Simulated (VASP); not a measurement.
# CaZn (Cmcm) in VASP: relaxation of cell and atoms with r2SCAN

Aim: the relaxation of cell and atoms of CaZn with r2SCAN.

All numbers are computed with VASP 6.6.1; they aren't measurements. Logs are shortened: lines on timing, memory, paths and dates and some standing lists are left out, and cuts for length are marked.

**1. The cell of the first run**

The structure is orthorhombic, space group Cmcm (No. 63). Conventional cell: a = 4.203 Å, b = 11.201 Å, c = 4.450 Å, α = 90.00°, β = 90.00°, γ = 90.00°. Ca (site symmetry m2m) has 7 Zn at 3.12 to 3.29 Å and 10 Ca at 3.86 to 4.45 Å within 4.5 Å. Within 3.4 Å of Zn (site symmetry m2m) lie 2 Zn at 2.61 Å and 7 Ca at 3.12 to 3.29 Å.

**2. Relaxation of cell and atoms, r2SCAN**

POSCAR

```
CaZn
1.0
    2.1016377000     -5.6005234000      0.0000000000
    2.1016377000      5.6005234000      0.0000000000
    0.0000000000      0.0000000000      4.4502834000
Ca Zn
2 2
Direct
    0.1452695700      0.8547304300      0.7500000000
    0.8547304300      0.1452695700      0.2500000000
    0.4391220200      0.5608779800      0.7500000000
    0.5608779800      0.4391220200      0.2500000000
```

INCAR.step1

```
ALGO = Normal ; EDIFF = 1E-4
ENCUT = 600 ; GGA = PE
ISMEAR = -1 ; KPAR = 4
LASPH = T ; LCHARG = F
LREAL = F ; LWAVE = T
NELM = 80 ; PREC = Accurate
SIGMA = 0.05
```

INCAR.step2

```
ALGO = Normal ; EDIFF = 1E-7
EDIFFG = -0.01 ; ENCUT = 600
IBRION = 2 ; ISIF = 3
ISMEAR = -1 ; ISTART = 1
KPAR = 4 ; LASPH = T
LCHARG = F ; LMIXTAU = T
LREAL = F ; LWAVE = F
METAGGA = R2SCAN ; NELM = 80
NSW = 80 ; PREC = Accurate
SIGMA = 0.05
```

KPOINTS

```
k-points
0
Gamma
  10 10 9
```

Potentials or basis: VASP PAW PBE potentials, release 64 (Ca_sv, Zn).

On the command line:

```sh
cat potpaw_PBE.64/Ca_sv/POTCAR potpaw_PBE.64/Zn/POTCAR > POTCAR
cp INCAR.step1 INCAR
mpirun -np 4 vasp_std > vasp.out
cp INCAR.step2 INCAR
mpirun -np 4 vasp_std > vasp.out
```

OUTCAR:

```text
EDIFF = 1E-7
   EDIFFG = -0.01
   ENCUT = 600
   IBRION = 2
   ISIF = 3
   ISMEAR = -1
   ISTART = 1
   LASPH = T
   LREAL = F
   METAGGA = R2SCAN
   NELM = 80
   NSW = 80
   PREC = Accurate

 ion  position               nearest neighbor table
   1  0.145  0.855  0.750-
   2  0.855  0.145  0.250-
   3  0.439  0.561  0.750-   4 2.61   4 2.61
   4  0.561  0.439  0.250-   3 2.61   3 2.61

  LATTYP: Found a base centered orthorhombic cell.
 ALAT       =     4.2032754000
 B/A-ratio  =     2.6648377120
 C/A-ratio  =     1.0587655998

  Lattice vectors:

 A1 = (   2.1016377000,  -5.6005234000,   0.0000000000)
 A2 = (   2.1016377000,   5.6005234000,   0.0000000000)
 A3 = (   0.0000000000,   0.0000000000,   4.4502834000)

Analysis of symmetry for initial positions (statically):
=====================================================================
 Subroutine PRICEL returns:
 Original cell was already a primitive cell.

 Routine SETGRP: Setting up the symmetry group for a
 base centered orthorhombic supercell.

 Subroutine GETGRP returns: Found  8 space group operations
 (whereof  4 operations were pure point group operations)
 out of a pool of  8 trial point group operations.

The static configuration has the point symmetry C_2h.
 The point group associated with its full space group is D_2h.

Analysis of symmetry for dynamics (positions and initial velocities):
=====================================================================
 Subroutine PRICEL returns:
 Original cell was already a primitive cell.

 Routine SETGRP: Setting up the symmetry group for a
 base centered orthorhombic supercell.

 Subroutine GETGRP returns: Found  8 space group operations
 (whereof  4 operations were pure point group operations)
 out of a pool of  8 trial point group operations.

The dynamic configuration has the point symmetry C_2h.
 The point group associated with its full space group is D_2h.

 Subroutine INISYM returns: Found  8 space group operations
 (whereof  4 operations are pure point group operations),
 and found     1 'primitive' translations

----------------------------------------------------------------------------------------

                                     Primitive cell

  volume of cell :     104.7621

  direct lattice vectors                    reciprocal lattice vectors
     2.101637700 -5.600523400  0.000000000     0.237909703 -0.089277370  0.000000000
     2.101637700  5.600523400  0.000000000     0.237909703  0.089277370  0.000000000
     0.000000000  0.000000000  4.450283400     0.000000000  0.000000000  0.224704791

  length of vectors
     5.981867884  5.981867884  4.450283400     0.254109180  0.254109180  0.224704791

  position of ions in fractional coordinates (direct lattice)
     0.145269570  0.854730430  0.750000000
     0.854730430  0.145269570  0.250000000
     0.439122020  0.560877980  0.750000000
     0.560877980  0.439122020  0.250000000

  ion indices of the primitive-cell ions
   primitive index   ion index
                 1           1
                 2           2
                 3           3
                 4           4

----------------------------------------------------------------------------------------

 KPOINTS: k-points

Automatic generation of k-mesh.
 Grid dimensions read from file:
 generate k-points for:   10   10    9

 Generating k-lattice:

  Cartesian coordinates                     Fractional coordinates (reciprocal lattice)
     0.023790970 -0.008927737  0.000000000     0.100000000 -0.000000000  0.000000000
     0.023790970  0.008927737  0.000000000    -0.000000000  0.100000000  0.000000000
     0.000000000  0.000000000  0.024967199     0.000000000  0.000000000  0.111111111

  Length of vectors
     0.025410918  0.025410918  0.024967199

  Shift w.r.t. Gamma in fractional coordinates (k-lattice)
     0.000000000  0.000000000  0.000000000

 Subroutine IBZKPT returns following result:
 ===========================================

 Found    155 irreducible k-points:

 Following reciprocal coordinates:
            Coordinates               Weight
  0.000000  0.000000  0.000000      1.000000
  0.100000  0.000000  0.000000      4.000000
  0.200000  0.000000  0.000000      4.000000
  0.300000  0.000000  0.000000      4.000000
  0.400000  0.000000  0.000000      4.000000
  0.500000  0.000000  0.000000      2.000000
[... 16 lines left out ...]
  0.300000  0.300000  0.000000      2.000000
  0.400000  0.300000  0.000000      4.000000
 [... further k-points ...]
   k-points           NKPTS =    155   k-points in BZ     NKDIM =    155   number of bands    NBANDS=     26
   number of dos      NEDOS =    301   number of ions     NIONS =      4
   total plane-waves  NPLWV =  82944
   dimension x,y,z NGX =    48 NGY =   48 NGZ =   36
   dimension x,y,z NGXF=    96 NGYF=   96 NGZF=   72
   ions per type =               2   2
   NGX,Y,Z   is equivalent  to a cutoff of  13.34, 13.34, 13.45 a.u.
   NGXF,Y,Z  is equivalent  to a cutoff of  26.68, 26.68, 26.90 a.u.
 SYSTEM =  unknown system
   PREC   = accura    normal or accurate (medium, high low for compatibility)
   ISTART =      1    job   : 0-new  1-cont  2-samecut
   ICHARG =      0    charge: 1-file 2-atom 10-const
   ISPIN  =      1    spin polarized calculation?
   LNONCOLLINEAR =      F non collinear calculations
   LSORBIT =      F    spin-orbit coupling
   LASPH  =      T    aspherical Exc in radial PAW
   ENCUT  =  600.0 eV  44.10 Ry    6.64 a.u.  11.95 11.95  8.89*2*pi/ulx,y,z
   NELM   =     80;   NELMIN=  2; NELMDL=  0     # of ELM steps
   EDIFF  = 0.1E-06   stopping-criterion for ELM
   LREAL  =      F    real-space projection
   EDIFFG = -.1E-01   stopping-criterion for IOM
   NSW    =     80    number of steps for IOM
   IBRION =      2    ionic relax: 0-MD 1-quasi-New 2-CG
   NFREE  =      1    steps in history (QN), initial steepest desc. (CG)
   ISIF   =      3    stress and relaxation
   ISYM   =      2    0-nonsym 1-usesym 2-fastsym
   POTIM  = 0.5000    time-step for ionic-motion
   TEBEG  =    0.0;   TEEND  =   0.0 temperature during run
   PSTRESS=    0.0 pullay stress
   NELECT =      44.0000    total number of electrons
   NUPDOWN=      -1.0000    fix difference up-down
   EMIN   =  10.00;   EMAX   =-10.00  energy-range for DOS
   EFERMI =   0.00;   METHOD = LEGACY
   ISMEAR =    -1;   SIGMA  =   0.05  broadening in eV -4-tet -1-fermi 0-gaus
   EFERMI_NEDOS =   21; number of points for ismear=-14 and -15
   IALGO  =     38    algorithm
   IMIX   =      4    mixing-type and parameters
     AMIX     =   0.40;   BMIX     =  1.00
     AMIX_MAG =   1.60;   BMIX_MAG =  1.00
  volume/ion in A,a.u.               =      26.19       176.74
  Fermi-wavevector in a.u.,A,eV,Ry     =   1.226002  2.316807 20.450642  1.503080
  Thomas-Fermi vector in A             =   2.361019
   LORBIT       =      0    0 simple, 1 ext, 2 COOP (PROOUT), +10 PAW based schemes
   METAGGA = R2SCAN    functional components
   LHFCALC =     F    Hartree Fock is set to
   AEXX    =    0.0000 exact exchange contribution
   IVDW    =     0    specifies the selected vdW correction
   LEPSILON=     F    determine dielectric tensor
   LRPA    =     F    only Hartree local field effects (RPA)
 conjugate gradient relaxation of ions
 non-spin polarized calculation
  energy-cutoff  :      600.00
  volume of cell :      104.76
 maximum number of plane-waves:      3521
   NGX = 23   NGY = 23   NGZ = 17

--------------------------------------- Ionic step        1  -------------------------------------------

 number of electron      44.0000008 magnetization

 Free energy of the ion-electron system (eV)
  ---------------------------------------------------
  ext. energy  EPLUGINS =         0.00000000
  ---------------------------------------------------
  free energy    TOTEN  =       -32.87903116 eV

  energy without entropy =      -32.85633133  energy(sigma->0) =      -32.86768125

------------------------ aborting loop because EDIFF is reached ----------------------------------------

  FORCE on cell =-STRESS in cart. coord.  units (eV):
  Direction    XX          YY          ZZ          XY          YZ          ZX
  --------------------------------------------------------------------------------------
  -------------------------------------------------------------------------------------
  Total        0.0320848      0.0000971      0.0328602      0.0000000      0.0000000      0.0000000
  in kB        0.4906886      0.0014850      0.5025471      0.0000000      0.0000000      0.0000000
  external PRESSURE =       0.3315736 kB  Pullay stress =       0.0000000 kB
[... 137 lines left out ...]
  energy  without entropy=      -32.8571132551  energy(sigma->0) =      -32.86833706

--------------------------------------- Ionic step        5  -------------------------------------------

 number of electron      44.0000002 magnetization

 Free energy of the ion-electron system (eV)
  ---------------------------------------------------
  ext. energy  EPLUGINS =         0.00000000
  ---------------------------------------------------
  free energy    TOTEN  =       -32.87968665 eV

  energy without entropy =      -32.85728936  energy(sigma->0) =      -32.86848801

 E-fermi :   2.3462     XC(G=0):  -9.7726

 val. band max:        2.3431294556   @ k =   0.4000   0.1000   0.4444
 cond. band min:       2.3544753614   @ k =   0.5000   0.2000   0.3333
 fundamental gap:      0.0113459058
 Fermi energy:         2.3462198335

 k-point     1 :       0.0000    0.0000    0.0000
  band No.  band energies     occupation
      1     -40.8791      2.00000
      2     -40.8631      2.00000
      3     -21.0718      2.00000
      4     -21.0191      2.00000
      5     -20.9892      2.00000
      6     -20.9684      2.00000
[... 685 lines left out ...]
     25       4.3201      0.00000
     26       4.8467      0.00000

 [... further k-points ...]

------------------------ aborting loop because EDIFF is reached ----------------------------------------

  FORCE on cell =-STRESS in cart. coord.  units (eV):
  Direction    XX          YY          ZZ          XY          YZ          ZX
  --------------------------------------------------------------------------------------
  -------------------------------------------------------------------------------------
  Total        0.0274019      0.0053519      0.0210319      0.0000000     -0.0000000      0.0000000
  in kB        0.4183683      0.0817121      0.3211118      0.0000000     -0.0000000      0.0000000
  external PRESSURE =       0.2737308 kB  Pullay stress =       0.0000000 kB
[... 19 lines left out ...]
  FREE ENERGIE OF THE ION-ELECTRON SYSTEM (eV)
  ---------------------------------------------------
  free  energy   TOTEN  =       -32.8796866543 eV

  energy  without entropy=      -32.8572893585  energy(sigma->0) =      -32.86848801

 reached required accuracy - stopping structural energy minimisation
```

It took 21 min on 4 MPI ranks of Intel Xeon Platinum 8488C (Sapphire Rapids), shared host; peak memory 0.68 GiB.

Results:

| Property | Result |
| --- | --- |
| Free energy | -32.8797 eV |
| Relaxed volume | 26.23 Å³/atom |
| Relaxed cell | a = 5.976 Å, b = 5.976 Å, c = 4.456 Å, α = 90.00°, β = 90.00°, γ = 138.74° |
| Space group after relaxing (to 0.1 Å) | Cmcm (No. 63) |
| Energy gained by relaxing | 0.2 meV/atom |
| Ionic steps | 5 |
| Pressure after relaxing | 0.0 GPa |
| Largest force after relaxing | 0.009 eV/Å |
| Band gap on the k mesh | zero (bands 22 and 23 overlap by 1.41 eV) |

Forces on the atoms (eV/Å):
```
Ca   0.000 -0.009  0.000
Ca   0.000  0.009  0.000
Zn   0.000  0.006  0.000
Zn   0.000 -0.006  0.000
```

Step by step:
```tsv
step	energy change (eV)	largest force (eV/Å)	pressure (GPa)	volume (Å³)
1	0.0000	0.0414	0.03	104.76
2	-0.0002	0.0355	0.01	104.84
3	-0.0005	0.0170	-0.05	105.09
4	-0.0005	0.0083	-0.07	105.19
5	-0.0007	0.0093	0.03	104.94
```

Final structure:
```
CELL_PARAMETERS angstrom
2.10537 -5.59283 0.00000
2.10537 5.59283 0.00000
0.00000 0.00000 4.45597
ATOMIC_POSITIONS crystal
Ca 0.14509 0.85491 0.75000
Ca 0.85491 0.14509 0.25000
Zn 0.44029 0.55971 0.75000
Zn 0.55971 0.44029 0.25000
```

Caveat: the PAW data sets were made with another functional, which shifts forces and pressure a little.
